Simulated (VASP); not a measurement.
# ZrSnTe (P4/nmm) in VASP: single point with r2SCAN

Aim: the single point of ZrSnTe with r2SCAN.

All numbers are computed with VASP 6.6.1; they aren't measurements. Logs are shortened: lines on timing, memory, paths and dates and some standing lists are left out, and cuts for length are marked.

## 1. The cell of the first run

The structure is tetragonal, space group P4/nmm (No. 129). The conventional cell has a = 4.172 Å, b = 4.172 Å, c = 8.972 Å, α = 90.00°, β = 90.00°, γ = 90.00°. Zr (site symmetry 4mm) has 5 Te at 3.13 to 3.22 Å and 4 Sn at 3.14 Å and 4 Zr at 4.17 Å within 4.2 Å. Within 4.0 Å of Sn (site symmetry -4m2) lie 4 Sn at 2.95 Å and 4 Zr at 3.14 Å and 4 Te at 3.99 Å. Within 4.2 Å of Te (site symmetry 4mm) lie 5 Zr at 3.13 to 3.22 Å and 8 Te at 3.66 to 4.17 Å and 4 Sn at 3.99 Å.

## 2. Single point, r2SCAN (26.02 Å³/atom)

Input file POSCAR:

```
ZrSnTe
1.0
    4.1717784770      0.0000000000      0.0000000000
    0.0000000000      4.1717784770      0.0000000000
    0.0000000000      0.0000000000      8.9718851697
Zr Sn Te
2 2 2
Direct
    0.5000000000      0.0000000000      0.2621592144
    0.0000000000      0.5000000000      0.7378407856
    0.0000000000      0.0000000000      0.0000000000
    0.5000000000      0.5000000000      0.0000000000
    0.5000000000      0.0000000000      0.6209308764
    0.0000000000      0.5000000000      0.3790691236
```

Input file INCAR.step1:

```
PREC     = Accurate       # precision mode
ENCUT    = 520            # plane-wave cutoff, eV
ISMEAR   = 0              # smearing method
SIGMA    = 0.1            # smearing width, eV
LREAL    = False          # projectors in reciprocal space
LASPH    = True           # aspherical terms in the spheres
NELM     = 80             # most SCF steps
NBANDS   = 41             # bands
GGA      = PE             # functional
ALGO     = Normal         # electronic algorithm
EDIFF    = 1E-4           # SCF threshold, eV
LWAVE    = True           # write WAVECAR
LCHARG   = False          # write CHGCAR
```

Input file INCAR.step2:

```
PREC     = Accurate       # precision mode
ENCUT    = 520            # plane-wave cutoff, eV
EDIFF    = 1E-6           # SCF threshold, eV
ISMEAR   = 0              # smearing method
SIGMA    = 0.1            # smearing width, eV
LREAL    = False          # projectors in reciprocal space
LASPH    = True           # aspherical terms in the spheres
NELM     = 80             # most SCF steps
ALGO     = Normal         # electronic algorithm
ISIF     = 2              # what is computed and relaxed
LWAVE    = False          # write WAVECAR
LCHARG   = False          # write CHGCAR
METAGGA  = R2SCAN         # meta-GGA
LMIXTAU  = True         
NBANDS   = 41             # bands
ISTART   = 1
```

Input file KPOINTS:

```
Automatic mesh
0
Gamma
  10 10 4
```

Potentials or basis: VASP PAW PBE potentials, release 64 (Zr_sv, Sn_d, Te).

Run with:

```
> cat potpaw_PBE.64/Zr_sv/POTCAR potpaw_PBE.64/Sn_d/POTCAR potpaw_PBE.64/Te/POTCAR > POTCAR
> cp INCAR.step1 INCAR
> mpirun -np 1 vasp_std > vasp.out
> cp INCAR.step2 INCAR
> mpirun -np 1 vasp_std > vasp.out
```

OUTCAR:

```text
PREC = Accurate
   ENCUT = 520
   EDIFF = 1E-6
   ISMEAR = 0
   LREAL = False
   LASPH = True
   NELM = 80
   ISIF = 2
   METAGGA = R2SCAN
   ISTART = 1

 ion  position               nearest neighbor table
   1  0.500  0.000  0.262-   6 3.13   6 3.13   6 3.13   6 3.13   4 3.14   3 3.14   3 3.14   4 3.14
                             5 3.22
   2  0.000  0.500  0.738-   5 3.13   5 3.13   5 3.13   5 3.13   4 3.14   4 3.14   3 3.14   3 3.14
                             6 3.22
   3  0.000  0.000  0.000-   4 2.95   4 2.95   4 2.95   4 2.95   2 3.14   1 3.14   1 3.14   2 3.14

   4  0.500  0.500  0.000-   3 2.95   3 2.95   3 2.95   3 2.95   2 3.14   2 3.14   1 3.14   1 3.14

   5  0.500  0.000  0.621-   2 3.13   2 3.13   2 3.13   2 3.13   1 3.22   6 3.66   6 3.66   6 3.66
                             6 3.66
   6  0.000  0.500  0.379-   1 3.13   1 3.13   1 3.13   1 3.13   2 3.22   5 3.66   5 3.66   5 3.66
                             5 3.66

  LATTYP: Found a simple tetragonal cell.
 ALAT       =     4.1717784770
 C/A-ratio  =     2.1506139933

  Lattice vectors:

 A1 = (   4.1717784770,   0.0000000000,   0.0000000000)
 A2 = (   0.0000000000,   4.1717784770,   0.0000000000)
 A3 = (   0.0000000000,   0.0000000000,   8.9718851697)

Analysis of symmetry for initial positions (statically):
=====================================================================
 Subroutine PRICEL returns:
 Original cell was already a primitive cell.

 Routine SETGRP: Setting up the symmetry group for a
 simple tetragonal supercell.

 Subroutine GETGRP returns: Found 16 space group operations
 (whereof  8 operations were pure point group operations)
 out of a pool of 16 trial point group operations.

The static configuration has the point symmetry D_2d.
 The point group associated with its full space group is D_4h.

Analysis of symmetry for dynamics (positions and initial velocities):
=====================================================================
 Subroutine PRICEL returns:
 Original cell was already a primitive cell.

 Routine SETGRP: Setting up the symmetry group for a
 simple tetragonal supercell.

 Subroutine GETGRP returns: Found 16 space group operations
 (whereof  8 operations were pure point group operations)
 out of a pool of 16 trial point group operations.

The dynamic configuration has the point symmetry D_2d.
 The point group associated with its full space group is D_4h.

 Subroutine INISYM returns: Found 16 space group operations
 (whereof  8 operations are pure point group operations),
 and found     1 'primitive' translations

----------------------------------------------------------------------------------------

                                     Primitive cell

  volume of cell :     156.1443

  direct lattice vectors                    reciprocal lattice vectors
     4.171778477  0.000000000  0.000000000     0.239705921  0.000000000  0.000000000
     0.000000000  4.171778477  0.000000000     0.000000000  0.239705921  0.000000000
     0.000000000  0.000000000  8.971885170     0.000000000  0.000000000  0.111459295

  length of vectors
     4.171778477  4.171778477  8.971885170     0.239705921  0.239705921  0.111459295

  position of ions in fractional coordinates (direct lattice)
     0.500000000  0.000000000  0.262159214
     0.000000000  0.500000000  0.737840786
     0.000000000  0.000000000  0.000000000
     0.500000000  0.500000000  0.000000000
     0.500000000  0.000000000  0.620930876
     0.000000000  0.500000000  0.379069124

  ion indices of the primitive-cell ions
   primitive index   ion index
                 1           1
                 2           2
                 3           3
                 4           4
                 5           5
                 6           6

----------------------------------------------------------------------------------------

 KPOINTS: Automatic mesh

Automatic generation of k-mesh.
 Grid dimensions read from file:
 generate k-points for:   10   10    4

 Generating k-lattice:

  Cartesian coordinates                     Fractional coordinates (reciprocal lattice)
     0.023970592  0.000000000  0.000000000     0.100000000  0.000000000  0.000000000
     0.000000000  0.023970592  0.000000000     0.000000000  0.100000000  0.000000000
     0.000000000  0.000000000  0.027864824     0.000000000  0.000000000  0.250000000

  Length of vectors
     0.023970592  0.023970592  0.027864824

  Shift w.r.t. Gamma in fractional coordinates (k-lattice)
     0.000000000  0.000000000  0.000000000

 Subroutine IBZKPT returns following result:
 ===========================================

 Found     63 irreducible k-points:

 Following reciprocal coordinates:
            Coordinates               Weight
  0.000000  0.000000  0.000000      1.000000
  0.100000  0.000000  0.000000      4.000000
  0.200000  0.000000  0.000000      4.000000
  0.300000  0.000000  0.000000      4.000000
  0.400000  0.000000  0.000000      4.000000
  0.500000  0.000000  0.000000      2.000000
[... 16 lines left out ...]
  0.100000  0.000000  0.250000      8.000000
  0.200000  0.000000  0.250000      8.000000
 [... further k-points ...]
   k-points           NKPTS =     63   k-points in BZ     NKDIM =     63   number of bands    NBANDS=     41
   number of dos      NEDOS =    301   number of ions     NIONS =      6
   total plane-waves  NPLWV =  71680
   dimension x,y,z NGX =    32 NGY =   32 NGZ =   70
   dimension x,y,z NGXF=    64 NGYF=   64 NGZF=  140
   ions per type =               2   2   2
   NGX,Y,Z   is equivalent  to a cutoff of  12.75, 12.75, 12.97 a.u.
   NGXF,Y,Z  is equivalent  to a cutoff of  25.50, 25.50, 25.94 a.u.
 SYSTEM =  unknown system
   PREC   = accura    normal or accurate (medium, high low for compatibility)
   ISTART =      1    job   : 0-new  1-cont  2-samecut
   ICHARG =      0    charge: 1-file 2-atom 10-const
   ISPIN  =      1    spin polarized calculation?
   LNONCOLLINEAR =      F non collinear calculations
   LSORBIT =      F    spin-orbit coupling
   LASPH  =      T    aspherical Exc in radial PAW
   ENCUT  =  520.0 eV  38.22 Ry    6.18 a.u.   7.76  7.76 16.68*2*pi/ulx,y,z
   NELM   =     80;   NELMIN=  2; NELMDL=  0     # of ELM steps
   EDIFF  = 0.1E-05   stopping-criterion for ELM
   LREAL  =      F    real-space projection
   EDIFFG = 0.1E-04   stopping-criterion for IOM
   NSW    =      0    number of steps for IOM
   IBRION =     -1    ionic relax: 0-MD 1-quasi-New 2-CG
   NFREE  =      0    steps in history (QN), initial steepest desc. (CG)
   ISIF   =      2    stress and relaxation
   ISYM   =      2    0-nonsym 1-usesym 2-fastsym
   POTIM  = 0.5000    time-step for ionic-motion
   TEBEG  =    0.0;   TEEND  =   0.0 temperature during run
   PSTRESS=    0.0 pullay stress
   NELECT =      64.0000    total number of electrons
   NUPDOWN=      -1.0000    fix difference up-down
   EMIN   =  10.00;   EMAX   =-10.00  energy-range for DOS
   EFERMI =   0.00;   METHOD = LEGACY
   ISMEAR =     0;   SIGMA  =   0.10  broadening in eV -4-tet -1-fermi 0-gaus
   EFERMI_NEDOS =   21; number of points for ismear=-14 and -15
   IALGO  =     38    algorithm
   IMIX   =      4    mixing-type and parameters
     AMIX     =   0.40;   BMIX     =  1.00
     AMIX_MAG =   1.60;   BMIX_MAG =  1.00
  volume/ion in A,a.u.               =      26.02       175.62
  Fermi-wavevector in a.u.,A,eV,Ry     =   1.216072  2.298044 20.120732  1.478832
  Thomas-Fermi vector in A             =   2.351438
   LORBIT       =      0    0 simple, 1 ext, 2 COOP (PROOUT), +10 PAW based schemes
   METAGGA = R2SCAN    functional components
   LHFCALC =     F    Hartree Fock is set to
   AEXX    =    0.0000 exact exchange contribution
   IVDW    =     0    specifies the selected vdW correction
   LEPSILON=     F    determine dielectric tensor
   LRPA    =     F    only Hartree local field effects (RPA)
 non-spin polarized calculation
 Gauss-broadening in eV      SIGMA  =   0.10
  energy-cutoff  :      520.00
  volume of cell :      156.14
 maximum number of plane-waves:      4228
 NGX is ok and might be reduce to    32
   NGX = 15   NGY = 15   NGZ = 33

 number of electron      63.9999977 magnetization

 Free energy of the ion-electron system (eV)
  ---------------------------------------------------
  ext. energy  EPLUGINS =         0.00000000
  ---------------------------------------------------
  free energy    TOTEN  =      -150.40250243 eV

  energy without entropy =     -150.39491518  energy(sigma->0) =     -150.39870881

 E-fermi :   8.7960     XC(G=0): -11.1281

 val. band max:        8.7797858546   @ k =   0.2000   0.1000   0.5000
 cond. band min:       8.8187556366   @ k =   0.2000   0.2000   0.0000
 fundamental gap:      0.0389697821
 Fermi energy:         8.7960130058

 k-point     1 :       0.0000    0.0000    0.0000
  band No.  band energies     occupation
      1     -43.0608      2.00000
      2     -43.0606      2.00000
      3     -20.3834      2.00000
      4     -20.3834      2.00000
      5     -20.3833      2.00000
      6     -20.3833      2.00000
[... 33 lines left out ...]
     40      11.7947      0.00000
     41      11.7953      0.00000

 k-point     2 :       0.1000    0.0000    0.0000
  band No.  band energies     occupation
      1     -43.0607      2.00000
      2     -43.0605      2.00000
      3     -20.3873      2.00000
      4     -20.3873      2.00000
      5     -20.3829      2.00000
      6     -20.3828      2.00000
[... 33 lines left out ...]
     40      11.6131      0.00000
     41      11.7995      0.00000

 k-point     3 :       0.2000    0.0000    0.0000
  band No.  band energies     occupation
      1     -43.0603      2.00000
      2     -43.0601      2.00000
      3     -20.3976      2.00000
      4     -20.3976      2.00000
      5     -20.3817      2.00000
      6     -20.3816      2.00000
[... 875 lines left out ...]
      2     -43.0605      2.00000
      3     -20.3879      2.00000
      4     -20.3867      2.00000
      5     -20.3834      2.00000
      6     -20.3823      2.00000
[... 33 lines left out ...]
     40      11.5880      0.00000
     41      11.7185      0.00000

 k-point    24 :       0.2000    0.0000    0.2500
  band No.  band energies     occupation
      1     -43.0603      2.00000
      2     -43.0601      2.00000
      3     -20.3981      2.00000
      4     -20.3972      2.00000
      5     -20.3821      2.00000
      6     -20.3812      2.00000
[... 33 lines left out ...]
     40      11.5377      0.00000
     41      11.8284      0.00000

 [... further k-points ...]

------------------------ aborting loop because EDIFF is reached ----------------------------------------

  FORCE on cell =-STRESS in cart. coord.  units (eV):
  Direction    XX          YY          ZZ          XY          YZ          ZX
  --------------------------------------------------------------------------------------
  -------------------------------------------------------------------------------------
  Total       -4.3327953     -4.3327953     -4.3532986      0.0000000      0.0000000     -0.0000000
  in kB      -44.4582706    -44.4582706    -44.6686528      0.0000000      0.0000000     -0.0000000
  external PRESSURE =     -44.5283980 kB  Pullay stress =       0.0000000 kB

 VOLUME and BASIS-vectors are now :
 -----------------------------------------------------------------------------
  energy-cutoff  :      520.00
  volume of cell :      156.14
      direct lattice vectors                 reciprocal lattice vectors
     4.171778477  0.000000000  0.000000000     0.239705921  0.000000000  0.000000000
     0.000000000  4.171778477  0.000000000     0.000000000  0.239705921  0.000000000
     0.000000000  0.000000000  8.971885170     0.000000000  0.000000000  0.111459295

 POSITION                                       TOTAL-FORCE (eV/Angst)
 -----------------------------------------------------------------------------------
      2.08589      0.00000      2.35206         0.000000      0.000000     -0.001295
      0.00000      2.08589      6.61982         0.000000      0.000000      0.001295
      0.00000      0.00000      0.00000         0.000000      0.000000      0.000000
      2.08589      2.08589      0.00000         0.000000     -0.000000      0.000000
      2.08589      0.00000      5.57092        -0.000000      0.000000     -0.010073
      0.00000      2.08589      3.40096         0.000000     -0.000000      0.010073
 -----------------------------------------------------------------------------------
    total drift:                                0.000000     -0.000000     -0.000000

  FREE ENERGIE OF THE ION-ELECTRON SYSTEM (eV)
  ---------------------------------------------------
  free  energy   TOTEN  =      -150.4025024288 eV

  energy  without entropy=     -150.3949151832  energy(sigma->0) =     -150.39870881
```

It took 16 min on 1 thread of AMD EPYC 9R45 (Zen 5), shared host; peak memory 0.5 GiB.

What came out:

| Item | Value |
| --- | --- |
| Free energy | -150.4025 eV |
| Pressure | -4.5 GPa |
| Largest force | 0.010 eV/Å |
| Band gap on the k mesh | zero (bands 32 and 33 overlap by 0.06 eV) |

Forces in eV/Å, atoms in the order of the input:
```
Zr   0.000  0.000 -0.001
Zr   0.000  0.000  0.001
Sn   0.000  0.000  0.000
Sn   0.000  0.000  0.000
Te   0.000  0.000 -0.010
Te   0.000  0.000  0.010
```

Levels at points of the mesh, in eV from the Fermi level:
| k point | band 30 | band 31 | band 32 | band 33 | band 34 | band 35 |
| --- | --- | --- | --- | --- | --- | --- |
| (0.00, 0.00, 0.00) | -1.39 | -1.39 | -0.61 | 0.19 | 0.27 | 0.62 |
| (0.50, 0.00, 0.00) | -1.57 | -0.65 | -0.65 | 0.58 | 0.58 | 1.53 |
| (0.50, 0.50, 0.00) | -3.31 | -2.00 | -2.00 | 1.73 | 1.73 | 1.84 |
| (0.00, 0.00, 0.50) | -1.88 | -1.37 | -1.37 | 0.52 | 0.63 | 0.65 |
| (0.50, 0.00, 0.50) | -1.39 | -0.41 | -0.41 | 0.79 | 0.79 | 1.48 |
| (0.50, 0.50, 0.50) | -2.95 | -2.18 | -2.18 | 1.26 | 1.26 | 1.73 |

Caveat: the cell stands under tension; the PAW data sets were made with another functional, which shifts forces and pressure a little; spin-orbit coupling is left out, which moves the levels of the heavy elements.
